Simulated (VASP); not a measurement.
# YAlNi: structure and properties in VASP, part 3 of 7

Aim: relax YAlNi with SCAN, compute its properties on that cell and hold them against experiment. The start is a computed cell from the Materials Project.

VASP 6.6.1; SCAN, spin-polarised from a ferromagnetic start; plane waves and PAW (Y_sv, Al, Ni).

Still holding for the runs below: The k-mesh is coarse for a metal.

So far. Step 2 (Full relaxation (SCAN)): It ends with a largest force of 0.009 eV/Å and a pressure of -0.01 GPa.

### 3. Density, ELF and potential (SCAN)

The relaxed cell gets a fresh self-consistent run, on a basis set for its own volume, to fix the density and to check the remaining stress.

Contents of INCAR:

```
SYSTEM = YAlNi
PREC = Accurate
ENCUT = 400
EDIFF = 1E-06
NELM = 100
ISMEAR = 1
SIGMA = 0.2
LREAL = .FALSE.
ALGO = Normal
METAGGA = SCAN
LASPH = .TRUE.
NBANDS = 51
ISPIN = 2
MAGMOM = 0 0 0 0 0 0 1 1 1
LMAXMIX = 4
LORBIT = 11
LWAVE = .FALSE.
LCHARG = .TRUE.
ISIF = 2
LELF = .TRUE.
LVHAR = .TRUE.
```

Contents of POSCAR:

```
YAlNi
1.0
    6.9514877421      0.0000000000      0.0000000000
   -3.4757438711      6.0201649788      0.0000000000
    0.0000000000      0.0000000000      3.8350348198
Y Al Ni
3 3 3
Direct
    0.0000000000      0.5827912795      0.0000000000
    0.5827912795      0.0000000000      0.0000000000
    0.4172087205      0.4172087205      0.0000000000
    0.2339160133      0.0000000000      0.5000000000
    0.7660839867      0.7660839867      0.5000000000
    0.0000000000      0.2339160133      0.5000000000
    0.6666666700      0.3333333300      0.5000000000
    0.0000000000      0.0000000000      0.0000000000
    0.3333333300      0.6666666700      0.5000000000
```

Contents of KPOINTS:

```
Automatic mesh
0
Gamma
4 4 6
0 0 0
```

PAW data sets: Y_sv, Al and Ni (PBE family, release 64).

Command:

```
mpirun -np 8 vasp_std
```

The program printed:

```text
[banner, memory and clock lines left out]
running    8 mpi-ranks, on    1 nodes
 distrk:  each k-point on    8 cores,    1 groups
 distr:  one band on    1 cores,    8 groups

 POSCAR found type information on POSCAR Y AlNi
 POSCAR found :  3 types and       9 ions
 [... a notice as in an earlier step ...]

 [... a notice as in an earlier step ...]

 LDA part: xc-table for (None), standard interpolation
|                                                                             |
|           W    W    AA    RRRRR   N    N  II  N    N   GGGG   !!!           |
|           W    W   A  A   R    R  NN   N  II  NN   N  G    G  !!!           |
|           W    W  A    A  R    R  N N  N  II  N N  N  G       !!!           |
|           W WW W  AAAAAA  RRRRR   N  N N  II  N  N N  G  GGG   !            |
|           WW  WW  A    A  R   R   N   NN  II  N   NN  G    G                |
|           W    W  A    A  R    R  N    N  II  N    N   GGGG   !!!           |
|                                                                             |
|     The number of bands has been changed from the values supplied in        |
|     The orbitals not found in the WAVECAR file will be initialized with     |
|     random numbers, which is usually adequate. For correlated               |
|     calculations, however, you should redo the groundstate calculation.     |
|     I found NBANDS = 51. Now, NBANDS = 56.                                  |
|                                                                             |

 POSCAR, INCAR and KPOINTS ok, starting setup
 FFT: planning ... GRIDC
 FFT: planning ... GRID_SOFT
 FFT: planning ... GRID
 WAVECAR not read
 entering main loop
       N       E                     dE             d eps       ncg     rms          rms(c)
DAV:   1     0.364012721944E+03    0.36401E+03   -0.25929E+04  3584   0.112E+03
DAV:   2    -0.127514398368E+03   -0.49153E+03   -0.46592E+03  3712   0.322E+02
DAV:   3    -0.173680306463E+03   -0.46166E+02   -0.43772E+02  4928   0.944E+01
DAV:   4    -0.180073069564E+03   -0.63928E+01   -0.62102E+01  6352   0.242E+01
DAV:   5    -0.180222560751E+03   -0.14949E+00   -0.14937E+00  4704   0.406E+00    0.722E+01
DAV:   6    -0.184631547764E+03   -0.44090E+01   -0.14561E+02  4688   0.123E+02    0.499E+01
DAV:   7    -0.160968966563E+03    0.23663E+02   -0.82574E+01  4888   0.804E+01    0.316E+01
DAV:   8    -0.163630399655E+03   -0.26614E+01   -0.11568E+01  5464   0.336E+01    0.294E+01
DAV:   9    -0.161824316850E+03    0.18061E+01   -0.10254E+01  5152   0.382E+01    0.185E+01
DAV:  10    -0.161132500306E+03    0.69182E+00   -0.91781E+00  4632   0.213E+01    0.896E+00
DAV:  11    -0.161011825656E+03    0.12067E+00   -0.66375E-01  4208   0.572E+00    0.680E+00
DAV:  12    -0.160954131279E+03    0.57694E-01   -0.11088E-01  4656   0.229E+00    0.432E+00
DAV:  13    -0.160882591010E+03    0.71540E-01   -0.76715E-02  5072   0.251E+00    0.205E+00
DAV:  14    -0.160866635916E+03    0.15955E-01   -0.59906E-02  5280   0.196E+00    0.491E-01
DAV:  15    -0.160869953444E+03   -0.33175E-02   -0.15360E-02  4088   0.741E-01    0.640E-01
DAV:  16    -0.160869452893E+03    0.50055E-03   -0.45780E-03  4928   0.559E-01    0.258E-01
DAV:  17    -0.160869607015E+03   -0.15412E-03   -0.12890E-03  4424   0.228E-01    0.769E-02
DAV:  18    -0.160869676500E+03   -0.69485E-04   -0.31819E-04  4408   0.110E-01    0.609E-02
DAV:  19    -0.160869728714E+03   -0.52215E-04   -0.13440E-04  4136   0.705E-02    0.418E-02
DAV:  20    -0.160869731564E+03   -0.28493E-05   -0.35857E-05  4056   0.316E-02    0.330E-02
DAV:  21    -0.160869708751E+03    0.22813E-04   -0.20128E-05  4840   0.342E-02    0.139E-02
DAV:  22    -0.160869704957E+03    0.37934E-05   -0.46447E-06  3776   0.146E-02    0.995E-03
DAV:  23    -0.160869695995E+03    0.89626E-05   -0.22365E-06  3424   0.105E-02    0.360E-03
DAV:  24    -0.160869692798E+03    0.31969E-05   -0.93600E-07  2680   0.488E-03    0.120E-03
DAV:  25    -0.160869692126E+03    0.67144E-06   -0.28732E-07  2360   0.286E-03
   1 F= -.16086969E+03 E0= -.16086397E+03  d E =-.171708E-01  mag=     0.0034
```

It took 2 min on 8 MPI ranks of AMD EPYC 9R45, shared host; peak memory 1.3 GiB.

From OUTCAR (step 3):

```text
  LATTYP: Found a hexagonal cell.
 ALAT       =     6.9514877421
 C/A-ratio  =     0.5516854754

The static configuration has the point symmetry D_3h.

 Found     16 irreducible k-points:

   k-points           NKPTS =     16   k-points in BZ     NKDIM =     16   number of bands    NBANDS=     56

   ENCUT  =  400.0 eV  29.40 Ry    5.42 a.u.  11.34 11.34  6.25*2*pi/ulx,y,z

   NELECT =      72.0000    total number of electrons

 E-fermi :   6.1106

 spin component 1
 k-point     1 :       0.0000    0.0000    0.0000
  band No.  band energies     occupation
    ...
     30       4.3197      1.00000
     31       4.6479      1.00000
     32       4.6480      1.00000
     33       4.7075      1.00000
     34       4.7075      1.00000
     35       7.0196     -0.00000
     36       7.0207     -0.00000
     37       7.2804     -0.00000
     38       7.2804     -0.00000
     39       7.3139     -0.00000
    ...

 k-point     2 :       0.2500    0.0000    0.0000
  band No.  band energies     occupation
    ...
     30       4.3688      1.00000
     31       4.4275      1.00000
     32       4.5083      1.00000
     33       5.1736      1.00000
     34       5.3762      1.00000
     35       6.4089     -0.02802
     36       6.6783     -0.00022
     37       7.0051     -0.00000
     38       7.1101     -0.00000
     39       7.3815     -0.00000
    ...

 k-point     3 :       0.5000    0.0000    0.0000
  band No.  band energies     occupation
    ...
     30       4.2874      1.00000
     31       4.3706      1.00000
     32       4.7099      1.00000
     33       5.3834      1.00000
     34       6.0650      0.68744
     35       6.2139      0.12095
     36       6.4560     -0.01739
     37       6.4599     -0.01657
     38       7.1596     -0.00000
     39       7.3092     -0.00000
    ...

 k-point     4 :       0.2500    0.2500    0.0000
  band No.  band energies     occupation
    ...
     30       4.2617      1.00000
     31       4.2933      1.00000
     32       4.6848      1.00000
     33       5.1228      1.00000
     34       6.0671      0.67926
     35       6.2224      0.09912
     36       6.4690     -0.01474
     37       6.7561     -0.00002
     38       7.3122     -0.00000
     39       7.3485     -0.00000
    ...

  Total       -0.0002734     -0.0002734     -0.0474534      0.0000000     -0.0000000      0.0000000
  in kB       -0.0027291     -0.0027291     -0.4737212      0.0000000     -0.0000000      0.0000000
  external PRESSURE =      -0.1597265 kB  Pullay stress =       0.0000000 kB

  energy-cutoff  :      400.00
  volume of cell :      160.49
      direct lattice vectors                 reciprocal lattice vectors
     6.951487742  0.000000000  0.000000000     0.143854098  0.083054202  0.000000000
    -3.475743871  6.020164979  0.000000000     0.000000000  0.166108405  0.000000000
     0.000000000  0.000000000  3.835034820     0.000000000  0.000000000  0.260753825

 POSITION                                       TOTAL-FORCE (eV/Angst)
 -----------------------------------------------------------------------------------
     -2.02563      3.50850      0.00000        -0.004797      0.008308     -0.000000
      4.05127      0.00000      0.00000         0.009593     -0.000000     -0.000000
      1.45011      2.51167      0.00000        -0.004797     -0.008308     -0.000000
      1.62606      0.00000      1.91752        -0.007399     -0.000000     -0.000000
      2.66271      4.61195      1.91752         0.003699      0.006407      0.000000
     -0.81303      1.40821      1.91752         0.003699     -0.006407      0.000000
      3.47574      2.00672      1.91752         0.000000     -0.000000     -0.000000
      0.00000      0.00000      0.00000         0.000000     -0.000000     -0.000000
     -0.00000      4.01344      1.91752         0.000000     -0.000000     -0.000000
 -----------------------------------------------------------------------------------
    total drift:                               -0.000103     -0.000179      0.000006

  FREE ENERGIE OF THE ION-ELECTRON SYSTEM (eV)
  ---------------------------------------------------
  free  energy   TOTEN  =      -160.8696921264 eV

  energy  without entropy=     -160.8525213433  energy(sigma->0) =     -160.86396853

 total charge
# of ion       s       p       d       f       tot
--------------------------------------------------
    1        2.228   6.410   1.008   0.041   9.686
    2        2.228   6.410   1.008   0.041   9.686
    3        2.228   6.410   1.008   0.041   9.686
    4        0.432   0.399   0.000   0.000   0.831
    5        0.432   0.399   0.000   0.000   0.831
    6        0.432   0.399   0.000   0.000   0.831
    7        0.595   0.377   8.387   0.000   9.360
    8        0.567   0.517   8.402   0.000   9.486
    9        0.595   0.377   8.387   0.000   9.360
--------------------------------------------------
tot          9.736  21.698  28.199   0.124  59.757

 magnetization (x)
# of ion       s       p       d       f       tot
--------------------------------------------------
    1        0.000   0.000   0.000   0.000   0.000
    2        0.000   0.000   0.000   0.000   0.000
    3        0.000   0.000   0.000   0.000   0.000
    4        0.000   0.000   0.000   0.000   0.000
    5        0.000   0.000   0.000   0.000   0.000
    6        0.000   0.000   0.000   0.000   0.000
    7       -0.000   0.000   0.000   0.000   0.000
    8        0.000  -0.000   0.001   0.000   0.001
    9       -0.000   0.000   0.000   0.000   0.000
--------------------------------------------------
tot          0.000   0.001   0.002   0.000   0.002

[... 3 parts as in an earlier step ...]

[... 10 further parts left out ...]
```

With spin, VASP writes an ELF for each channel.

This step gave:

```
electronic steps                                  : 25
bands                                             : 56
free energy (TOTEN)                               : -160.8697 eV
energy at zero smearing                           : -160.8640 eV
pressure                                          : -0.01597 GPa
moment of the cell, from the last line of the log : 0 μB
```

Valence electrons inside each PAW sphere by angular momentum. Sphere charges, by row:

| atom | s (e) | p (e) | d (e) | f (e) | tot (e) |
| --- | --- | --- | --- | --- | --- |
| Y1 | 2.228 | 6.41 | 1.008 | 0.041 | 9.686 |
| Y2 | 2.228 | 6.41 | 1.008 | 0.041 | 9.686 |
| Y3 | 2.228 | 6.41 | 1.008 | 0.041 | 9.686 |
| Al4 | 0.432 | 0.399 | 0 | 0 | 0.831 |
| Al5 | 0.432 | 0.399 | 0 | 0 | 0.831 |
| Al6 | 0.432 | 0.399 | 0 | 0 | 0.831 |
| Ni7 | 0.595 | 0.377 | 8.387 | 0 | 9.36 |
| Ni8 | 0.567 | 0.517 | 8.402 | 0 | 9.486 |
| Ni9 | 0.595 | 0.377 | 8.387 | 0 | 9.36 |

Electrostatic potential energy in the ac plane at fractional y = 0.000, with atoms of Y and Al and Ni within 0.2 Å of it. With pseudopotentials it is smooth inside the atoms' cores, unlike the true potential.

Ten even steps from '0' (-76 eV) to '9' (2 eV), each cell a mean:
```
0389999987667789961
6799999988777899987
9998889999888999999
9985237999999999999
9972005899999999999
9973016999999999999
9997568999999999999
8999999998878899998
2689999987777899974
0289999987666789950
```
Columns run along a (7.0 Å; values clipped at the 3rd and 97th percentile), rows up along c (3.8 Å). Atoms in or near the plane, at fractional coordinates: Y at (0.58, 0.00), Al at (0.23, 0.50), Ni at (0.00, 0.00).

ELF of up spins in the ac plane at fractional y = 0.000, with atoms of Y and Al and Ni within 0.2 Å of it. It is the smooth field of the valence electrons, not physical close to the nuclei.

Ten even steps from '0' (0.01) to '9' (0.72), each cell a mean:
```
0024674149999723420
1247886225898414532
4478877521332125654
5675226753111256766
6651004875323467776
6662015874212357776
4677557741111136765
3358987413675225543
0135785138999624420
0023664159999823410
```
Columns run along a (7.0 Å), rows up along c (3.8 Å). Atoms in or near the plane, at fractional coordinates: Y at (0.58, 0.00), Al at (0.23, 0.50), Ni at (0.00, 0.00).

Valence density in the ac plane at fractional y = 0.000, with atoms of Y and Al and Ni within 0.2 Å of it. It is the smooth field of the valence electrons, not physical close to the nuclei.

Ten steps, logarithmic in the rise over the least value, from '_' (0 e/Å³) to '@' (12 e/Å³), each cell a mean:
```
@@##==::........--++######++::::--++%%
**==--::::......::==++**++--....::--++
::::::::::........::::--::......::::::
::::::..........................::::::
::::....____..::..................::::
::::::..____......................::::
::::::::........................::::::
==--::::::........--======::....::::--
%%**--::........::++**##**==::..::==##
@@%%==::........--**##%%##++::::--**@@
```
Columns run along a (7.0 Å), rows up along c (3.8 Å). Atoms in or near the plane, at fractional coordinates: Y at (0.58, 0.00), Al at (0.23, 0.50), Ni at (0.00, 0.00).

In this run the pressure is -0.02 GPa, small enough to go on.

(Part 3 of 7 ends here.)

[Lines on the potential files, build, host, timing and source positions are cut from VASP's logs without a mark.]

[Logs are printed without paths, hosts, clocks, repeated set-up lines and the standing remarks that a program may print on its own settings, such as how far it seeks lower states.]

[Hosts, paths, dates, database ids (printed as entryN), source tags and the programs' standing remarks are cut or masked in the printed files.]

[A measured line is paired with the nearest computed mode of its activity, which favours agreement.]

[In band tables of VASP the shares of atoms and orbitals are scaled to a sum of 1 inside the atoms' spheres.]
